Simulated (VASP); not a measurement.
# Rb3Mn2Br7 (a cell with a defect) in VASP: single point with PBEsol+U

Aim: the single point of Rb3Mn2Br7 (a cell with a defect) with PBEsol+U.

All numbers are computed with VASP 6.6.1; they aren't measurements. Logs are shortened: lines on timing, memory, paths and dates and some standing lists are left out, and cuts for length are marked.

**1. The cell of the first run**

The cell holds a defect, 48 atoms: a = 10.679 Å, b = 10.679 Å, c = 14.166 Å, α = 100.86°, β = 100.86°, γ = 90.00°.

**2. Single point, PBEsol+U, collinear spin, ferromagnetic start**

INCAR reads:

```
SYSTEM = Rb3Mn2Br7
PREC = Accurate ; ENCUT = 520
EDIFF = 1E-6 ; ISMEAR = -1
SIGMA = 0.01 ; LREAL = Auto
LASPH = .True. ; NELM = 150
ALGO = Normal ; ISIF = 2
LWAVE = .False. ; LCHARG = .True.
ISPIN = 2 ; MAGMOM = 0 0 0 0 0 0 0 0 0 0 0 0 5 5 4.5 5 5 5 4.5 5 0 0 0 0 0 0 0 0 0 0 0 0 0 0 0 0 0 0 0 0 0 0 0 0 0 0 0 0
LORBIT = 11 ; NUPDOWN = 39.0
LMAXMIX = 4 ; LDAU = .True.
LDAUTYPE = 2 ; LDAUL = -1 2 -1
LDAUU = 0 4 0 ; LDAUJ = 0 0 0
LDAUPRINT = 1 ; GGA = PS
LELF = .True. ; LVHAR = .True.
NBANDS = 238 ; NELECT = 409.0
NCORE = 4
```

KPOINTS reads:

```
regular mesh
0
Gamma
  1 1 1
  0 0 0
```

POSCAR reads:

```
Rb3Mn2Br7
1.0
    0.0000000000    -10.6789663800      0.0000000000
   10.6789663800      0.0000000000      0.0000000000
   -2.6697415900      2.6697415900     13.6531342000
Rb Mn Br
12 8 28
Direct
    0.0904830000      0.1118900000      0.3626990000
    0.0003180000     -0.0057660000     -0.0055550000
    0.4104010000      0.4289180000      0.6429460000
    0.0890190000      0.5803350000      0.3569470000
   -0.0004850000      0.5176630000     -0.0057910000
    0.4099920000      0.8851640000      0.6428740000
    0.5914960000      0.0704820000      0.3645440000
    0.4975710000     -0.0129210000     -0.0062140000
    0.9116670000      0.4116830000      0.6441520000
    0.5910180000      0.5996660000      0.3591370000
    0.4981410000      0.4936140000     -0.0058470000
    0.9128410000      0.9189940000      0.6433180000
    0.1988870000      0.2003950000      0.7994540000
    0.2998170000      0.2995440000      0.1974580000
    0.1997320000      0.6988740000      0.7971720000
    0.3002630000      0.7994700000      0.1993420000
    0.7016010000      0.2006990000      0.7999690000
    0.7993690000      0.2999600000      0.1971220000
    0.6996830000      0.6981080000      0.7977020000
    0.8003080000      0.7990510000      0.1988140000
    0.4445550000      0.1941780000      0.7771720000
    0.2046660000      0.4513640000      0.8174260000
    0.1196520000      0.1571310000      0.6075900000
    0.2910310000      0.2401310000      0.0030690000
    0.3200300000      0.3556250000      0.3901890000
    0.0410430000      0.2908130000      0.1624980000
    0.3006670000      0.0506190000      0.2017850000
    0.4561640000      0.7028240000      0.8237420000
    0.2030250000      0.9546770000      0.8060810000
    0.1645800000      0.6473070000      0.6036390000
    0.2298630000      0.7617840000      0.0050050000
    0.3702160000      0.8401090000      0.3925180000
    0.0548310000      0.8073060000      0.2169160000
    0.2957740000      0.5454990000      0.1831140000
    0.9599630000      0.2108990000      0.8382200000
    0.7056080000      0.4524110000      0.8224170000
    0.6846870000      0.1637730000      0.6081120000
    0.7113940000      0.2339670000      0.0028710000
    0.8744690000      0.3615800000      0.3892730000
    0.5562370000      0.3032420000      0.2241420000
    0.8017220000      0.0518110000      0.2060270000
    0.9498970000      0.7014900000      0.7978140000
    0.6996480000      0.9528970000      0.8002880000
    0.6380900000      0.6386550000      0.6041970000
    0.7733800000      0.7683290000      0.0047740000
    0.8279340000      0.8337670000      0.3915040000
    0.5439310000      0.7921610000      0.1741140000
    0.7949800000      0.5440090000      0.1766830000
```

Potentials or basis: VASP PAW PBE potentials, release 64 (Rb_sv, Mn_pv, Br).

Command:

```console
$ cat potpaw_PBE.64/Rb_sv/POTCAR potpaw_PBE.64/Mn_pv/POTCAR potpaw_PBE.64/Br/POTCAR > POTCAR
$ mpirun -np 4 vasp_gam > vasp.out
```

OUTCAR:

```text
SYSTEM = Rb3Mn2Br7
   PREC = Accurate
   ENCUT = 520
   EDIFF = 1E-6
   ISMEAR = -1
   LREAL = Auto
   LASPH = .True.
   NELM = 150
   ISIF = 2
   ISPIN = 2
   LORBIT = 11
   NUPDOWN = 39.0
   GGA = PS
   NELECT = 409.0

 ion  position               nearest neighbor table
   1  0.090  0.112  0.363-  23 3.37  41 3.42  27 3.47  33 3.49  25 3.49  39 3.54  26 3.67  32 4.18
                            46 4.21  18 4.27  14 4.27   4 5.02   2 5.04   9 5.28   7 5.35   3 5.36
   2  0.000  0.994  0.994-  45 3.46  35 3.47  31 3.49  26 3.56  29 3.71  42 3.74  43 3.78  27 3.88
                            41 3.94  33 3.99  38 4.01  24 4.04  12 4.80   1 5.04   5 5.09   8 5.31
   3  0.410  0.429  0.643-  21 3.40  25 3.46  28 3.47  44 3.49  30 3.55  22 3.58  36 3.63  37 4.11
                            23 4.15  15 4.20  19 4.21  13 4.46  17 4.47  11 4.80   6 4.87   4 5.29
   4  0.089  0.580  0.357-  30 3.37  33 3.39  39 3.42  25 3.47  34 3.58  48 3.62  26 3.70  46 3.92
                            32 3.98  18 4.30  14 4.30  20 4.40  16 4.41   5 4.96   1 5.02   3 5.29
   5  1.000  0.518  0.994-  31 3.55  35 3.57  36 3.57  22 3.60  45 3.61  42 3.66  48 3.66  26 3.68
                            34 3.71  33 3.94   9 4.78   4 4.96   2 5.09  11 5.33  11 5.36   2 5.59
   6  0.410  0.885  0.643-  32 3.43  43 3.44  28 3.46  21 3.47  29 3.47  30 3.54  44 3.62  15 4.16
                            19 4.18  23 4.27   8 4.79   3 4.87  10 5.24  12 5.32   4 5.34  12 5.38
   7  0.591  0.070  0.365-  37 3.36  41 3.44  40 3.44  27 3.48  32 3.54  47 3.58  46 3.59  25 4.22
                            39 4.26  16 4.27  20 4.28  10 5.01   8 5.06  12 5.22   1 5.35   1 5.36
   8  0.498  0.987  0.994-  38 3.46  28 3.47  24 3.49  47 3.55  29 3.69  45 3.76  43 3.76  31 3.78
                            27 3.89  41 3.95  21 4.07  40 4.19   6 4.79   7 5.06  11 5.27   2 5.31
   9  0.912  0.412  0.644-  42 3.41  37 3.49  39 3.49  23 3.53  22 3.56  36 3.62  35 3.76  44 3.82
[... 37 lines left out ...]
  35  0.960  0.211  0.838-  13 2.71  17 2.71   2 3.47   5 3.57  12 3.72   9 3.76
  36  0.706  0.452  0.822-  17 2.65  19 2.71  11 3.56   5 3.57   9 3.62   3 3.63
  37  0.685  0.164  0.608-  17 2.64   7 3.36   9 3.49  12 3.61   3 4.11
  38  0.711  0.234  0.003-  18 2.69  17 2.81   8 3.46  11 3.59   2 4.01
  39  0.874  0.362  0.389-  18 2.64   4 3.42   9 3.49   1 3.54  10 3.97   7 4.26
  40  0.556  0.303  0.224-  14 2.69  18 2.69  10 3.36   7 3.44  11 4.11   8 4.19
  41  0.802  0.052  0.206-  18 2.68  20 2.68   1 3.42   7 3.44   2 3.94   8 3.95
  42  0.950  0.701  0.798-  15 2.67  19 2.67   9 3.41  12 3.45   5 3.66   2 3.74
  43  0.700  0.953  0.800-  17 2.65  19 2.71   6 3.44  12 3.44   8 3.76   2 3.78
  44  0.638  0.639  0.604-  19 2.65  10 3.36   3 3.49   6 3.62   9 3.82  12 4.08
  45  0.773  0.768  0.005-  20 2.67  19 2.84   2 3.46   5 3.61   8 3.76  11 4.12
  46  0.828  0.834  0.392-  20 2.64  12 3.45  10 3.46   7 3.59   4 3.92   1 4.21
  47  0.544  0.792  0.174-  16 2.69  20 2.69   8 3.55   7 3.58  10 3.59  11 3.66
  48  0.795  0.544  0.177-  18 2.68  20 2.68   4 3.62  10 3.65   5 3.66  11 3.66

  LATTYP: Found a base centered monoclinic cell.
 ALAT       =    15.1023390867
 B/A-ratio  =     1.0000000000
 C/A-ratio  =     0.9379713139
 COS(beta)  =    -0.2665326709

  Lattice vectors:

 A1 = (   0.0000000000, -10.6789663800,   0.0000000000)
 A2 = (  10.6789663800,   0.0000000000,   0.0000000000)
 A3 = (  -2.6697415900,   2.6697415900,  13.6531342000)

Analysis of symmetry for initial positions (statically):
=====================================================================
 Subroutine PRICEL returns:
 Original cell was already a primitive cell.

 Routine SETGRP: Setting up the symmetry group for a
 base centered monoclinic supercell.

 Subroutine GETGRP returns: Found  1 space group operations
 (whereof  1 operations were pure point group operations)
 out of a pool of  4 trial point group operations.

The static configuration has the point symmetry C_1 .

Analysis of symmetry for dynamics (positions and initial velocities):
=====================================================================
 Subroutine PRICEL returns:
 Original cell was already a primitive cell.

 Routine SETGRP: Setting up the symmetry group for a
 base centered monoclinic supercell.

 Subroutine GETGRP returns: Found  1 space group operations
 (whereof  1 operations were pure point group operations)
 out of a pool of  4 trial point group operations.

The dynamic configuration has the point symmetry C_1 .
[... 215 lines left out ...]
   LRPA    =     F    only Hartree local field effects (RPA)
 spin polarized calculation
  energy-cutoff  :      520.00
  volume of cell :     1557.01
 maximum number of plane-waves:     20957
 NGX is ok and might be reduce to    80
   NGX = 39   NGY = 39   NGZ = 53

atom =  13  type =  2  l = 2

 onsite density matrix

spin component  1
[... 248 lines left out ...]
  o =  0.0163  v =  0.0000  0.0000  0.0000  0.0000  0.0000  0.1118 -0.9807  0.1303 -0.0472  0.0802      0.0000  0.0000  0.0000  0.0000  0.0000  0.0000  0.0000  0.0000  0.0000  0.0000
  o =  0.0168  v =  0.0000  0.0000  0.0000  0.0000  0.0000 -0.0586  0.0317 -0.1013 -0.9913  0.0507      0.0000  0.0000  0.0000  0.0000  0.0000  0.0000  0.0000  0.0000  0.0000  0.0000
  o =  0.0370  v =  0.0000  0.0000  0.0000  0.0000  0.0000 -0.9919 -0.1132  0.0242  0.0520 -0.0106      0.0000  0.0000  0.0000  0.0000  0.0000  0.0000  0.0000  0.0000  0.0000  0.0000
  o =  0.0557  v =  0.0000  0.0000  0.0000  0.0000  0.0000 -0.0165  0.0786  0.0119  0.0532  0.9953      0.0000  0.0000  0.0000  0.0000  0.0000  0.0000  0.0000  0.0000  0.0000  0.0000
  o =  0.0696  v =  0.0000  0.0000  0.0000  0.0000  0.0000  0.0037  0.1348  0.9859 -0.0975 -0.0171      0.0000  0.0000  0.0000  0.0000  0.0000  0.0000  0.0000  0.0000  0.0000  0.0000
  o =  0.9357  v =  0.9935  0.0878 -0.0037  0.0711 -0.0148  0.0000  0.0000  0.0000  0.0000  0.0000      0.0000  0.0000  0.0000  0.0000  0.0000  0.0000  0.0000  0.0000  0.0000  0.0000
  o =  0.9363  v =  0.0889 -0.9839  0.1328 -0.0031  0.0802  0.0000  0.0000  0.0000  0.0000  0.0000      0.0000  0.0000  0.0000  0.0000  0.0000  0.0000  0.0000  0.0000  0.0000  0.0000
  o =  0.9364  v =  0.0713  0.0011 -0.0942 -0.9916  0.0525  0.0000  0.0000  0.0000  0.0000  0.0000      0.0000  0.0000  0.0000  0.0000  0.0000  0.0000  0.0000  0.0000  0.0000  0.0000
  o =  0.9545  v = -0.0039 -0.0779  0.0249 -0.0554 -0.9951  0.0000  0.0000  0.0000  0.0000  0.0000      0.0000  0.0000  0.0000  0.0000  0.0000  0.0000  0.0000  0.0000  0.0000  0.0000
  o =  0.9565  v =  0.0013 -0.1349 -0.9863  0.0927 -0.0193  0.0000  0.0000  0.0000  0.0000  0.0000      0.0000  0.0000  0.0000  0.0000  0.0000  0.0000  0.0000  0.0000  0.0000  0.0000

 number of electron     408.9999947 magnetization      38.9999977

 Free energy of the ion-electron system (eV)
  ---------------------------------------------------
  ext. energy  EPLUGINS =         0.00000000
  ---------------------------------------------------
  free energy    TOTEN  =      -188.82603293 eV

  energy without entropy =     -188.82115998  energy(sigma->0) =     -188.82359645

 E-fermi :   3.4470     XC(G=0):  -8.2181

 val. band max:        3.4205138251   @ k =   0.0000   0.0000   0.0000
 cond. band min:       2.6878182591   @ k =   0.0000   0.0000   0.0000
 fundamental gap:     -0.7326955661
 Fermi energy:         1.0689332418

 spin component 1

 k-point     1 :       0.0000    0.0000    0.0000
  band No.  band energies     occupation
      1     -49.3564      1.00000
      2     -49.3560      1.00000
      3     -49.3543      1.00000
      4     -49.3510      1.00000
      5     -49.3457      1.00000
      6     -49.3422      1.00000
[... 208 lines left out ...]
    215      -0.4165      1.00000
    216      -0.3590      1.00000
 Fermi energy:         3.4469845752

 spin component 2

 k-point     1 :       0.0000    0.0000    0.0000
  band No.  band energies     occupation
      1     -44.5233      1.00000
      2     -44.5222      1.00000
      3     -44.5190      1.00000
      4     -44.5163      1.00000
      5     -44.4989      1.00000
      6     -44.4925      1.00000
[... 208 lines left out ...]
    215       4.6553      0.00000
    216       4.7593      0.00000
 [bands above 216 left out]

------------------------ aborting loop because EDIFF is reached ----------------------------------------

  FORCE on cell =-STRESS in cart. coord.  units (eV):
  Direction    XX          YY          ZZ          XY          YZ          ZX
  --------------------------------------------------------------------------------------
  -------------------------------------------------------------------------------------
  Total        6.7096615      3.8807894      3.3219376     -0.3270841     -0.0021697      0.0009550
  in kB        6.9043118      3.9933729      3.4183085     -0.3365730     -0.0022327      0.0009827
  external PRESSURE =       4.7719977 kB  Pullay stress =       0.0000000 kB

 VOLUME and BASIS-vectors are now :
 -----------------------------------------------------------------------------
  energy-cutoff  :      520.00
  volume of cell :     1557.01
      direct lattice vectors                 reciprocal lattice vectors
     0.000000000-10.678966380  0.000000000     0.000000000 -0.093642022  0.018310814
    10.678966380  0.000000000  0.000000000     0.093642022  0.000000000  0.018310814
    -2.669741590  2.669741590 13.653134200     0.000000000  0.000000000  0.073243256

 POSITION                                       TOTAL-FORCE (eV/Angst)
 -----------------------------------------------------------------------------------
      0.22656      0.00205      4.95198         0.001520      0.000671     -0.009261
      7.96248      2.65152     13.57729         0.040476     -0.000786      0.027653
      2.86390     -2.66616      8.77823        -0.066092      0.000971     -0.017287
      5.24442      0.00233      4.87345        -0.002441      0.000523     -0.034793
      2.87382     -8.01951     13.57407        -0.038438      0.000217      0.036092
      7.73633     -2.66198      8.77724         0.061200     -0.001279     -0.024309
[... 40 lines left out ...]
      7.99462     -5.34378      2.37720        -0.000131      0.000284      0.008434
      5.33776     -8.01787      2.41228         0.017023      0.001522      0.010648
 -----------------------------------------------------------------------------------
    total drift:                               -0.016291      0.014794     -0.027705

  FREE ENERGIE OF THE ION-ELECTRON SYSTEM (eV)
  ---------------------------------------------------
  free  energy   TOTEN  =      -188.8260329257 eV

  energy  without entropy=     -188.8211599781  energy(sigma->0) =     -188.82359645

 total charge

# of ion       s       p       d       tot
------------------------------------------
    1        1.936   5.352   0.022   7.310
    2        1.934   5.352   0.019   7.305
    3        1.935   5.352   0.022   7.309
    4        1.936   5.352   0.022   7.310
    5        1.934   5.352   0.019   7.305
    6        1.936   5.352   0.023   7.310
[... 40 lines left out ...]
   47        1.597   3.279   0.011   4.887
   48        1.597   3.279   0.011   4.886
--------------------------------------------------
tot         69.530 205.044  39.990 314.564

 magnetization (x)

# of ion       s       p       d       tot
------------------------------------------
    1        0.000   0.000   0.000   0.001
    2        0.000   0.000  -0.000   0.000
    3        0.000   0.000  -0.000  -0.000
    4        0.000   0.000   0.000   0.000
    5        0.000   0.000  -0.000   0.000
    6        0.000   0.000  -0.001  -0.000
[... 40 lines left out ...]
   47        0.005   0.021   0.003   0.030
   48        0.005   0.021   0.004   0.030
--------------------------------------------------
tot          0.455   0.707  35.707  36.870
```

Run time: 12 min. Hardware: 4 MPI ranks of Intel Xeon Platinum 8375C at 2.90GHz (Ice Lake), shared host; peak memory 0.6 GiB.

Results:

- Free energy: -188.8260 eV
- Largest force: 0.184 eV/Å
- Net moment: 39.00 μB per cell
- Site moments: Rb +0.00, -0.00 (each value once); Mn +4.50, +4.59, +4.41, +4.58, +4.42 (each value once); Br +0.03, +0.02, +0.01 (each value once) μB
- Valence electrons inside the program's atomic spheres: Rb 7.31, 7.30 (each value once); Mn 11.29, 11.25, 11.32, 11.26, 11.31 (each value once); Br 4.88, 4.87, 4.89 (each value once)

Forces in eV/Å, atoms in the order of the input:
```
Rb   0.002  0.001 -0.009
Rb   0.040 -0.001  0.028
Rb  -0.066  0.001 -0.017
Rb  -0.002  0.001 -0.035
Rb  -0.038  0.000  0.036
Rb   0.061 -0.001 -0.024
Rb   0.005 -0.003 -0.008
Rb   0.039  0.001  0.034
Rb  -0.062 -0.001 -0.018
Rb  -0.002 -0.002 -0.036
Rb  -0.036 -0.001  0.034
Rb   0.060  0.000 -0.017
Mn  -0.003 -0.012  0.037
Mn  -0.006 -0.003 -0.023
Mn   0.005  0.011  0.068
Mn   0.003 -0.002  0.042
Mn  -0.002  0.009  0.037
Mn  -0.009  0.004 -0.025
Mn   0.008 -0.010  0.067
Mn   0.003  0.003  0.044
Br  -0.007  0.004  0.029
Br   0.181 -0.004 -0.035
Br  -0.007  0.005  0.021
Br  -0.001  0.013 -0.033
Br   0.009 -0.002  0.009
Br   0.001  0.001  0.033
Br  -0.009 -0.010 -0.011
Br   0.000 -0.011 -0.027
Br  -0.176  0.001 -0.011
Br  -0.002  0.002  0.110
Br  -0.002 -0.013 -0.137
Br  -0.003  0.004  0.007
Br   0.000 -0.003 -0.029
Br   0.014  0.004  0.013
Br  -0.005  0.003 -0.055
Br   0.178 -0.001 -0.033
Br   0.006  0.001  0.019
Br   0.007 -0.016 -0.038
Br   0.005  0.005  0.015
Br   0.002 -0.001 -0.021
Br  -0.017 -0.003 -0.016
Br   0.003  0.010 -0.010
Br  -0.182  0.001  0.000
Br   0.007  0.003  0.110
Br  -0.005  0.015 -0.142
Br  -0.013 -0.006  0.001
Br   0.000  0.000  0.008
Br   0.017  0.002  0.011
```

Eigenvalues of the final occupation matrices:
| site | spin | trace | eigenvalues |
| --- | --- | --- | --- |
| site 13 d | 1 | 4.70 | 0.93 0.93 0.93 0.95 0.95 |
| site 13 d | 2 | 0.26 | 0.01 0.01 0.05 0.06 0.12 |
| site 14 d | 1 | 4.72 | 0.94 0.94 0.94 0.95 0.96 |
| site 14 d | 2 | 0.19 | 0.02 0.02 0.03 0.06 0.07 |
| site 15 d | 1 | 4.69 | 0.93 0.93 0.93 0.95 0.95 |
| site 15 d | 2 | 0.33 | 0.01 0.01 0.04 0.05 0.21 |
| site 16 d | 1 | 4.72 | 0.94 0.94 0.94 0.95 0.96 |
| site 16 d | 2 | 0.20 | 0.02 0.02 0.04 0.06 0.07 |
| site 17 d | 1 | 4.71 | 0.93 0.93 0.93 0.95 0.95 |
| site 17 d | 2 | 0.26 | 0.01 0.01 0.05 0.06 0.12 |
| site 18 d | 1 | 4.72 | 0.94 0.94 0.94 0.95 0.96 |
| site 18 d | 2 | 0.19 | 0.02 0.02 0.03 0.06 0.07 |

Caveat: the k points lie up to 0.60 Å⁻¹ apart; the cell carries a net charge on a neutralising background, which shifts energy and pressure; the cell is charged against a uniform background, so pressure and absolute levels hang on convention; the PAW data sets were made with another functional, which shifts forces and pressure a little; the total moment is fixed, so each spin has its own Fermi level and the state may be an excited one.
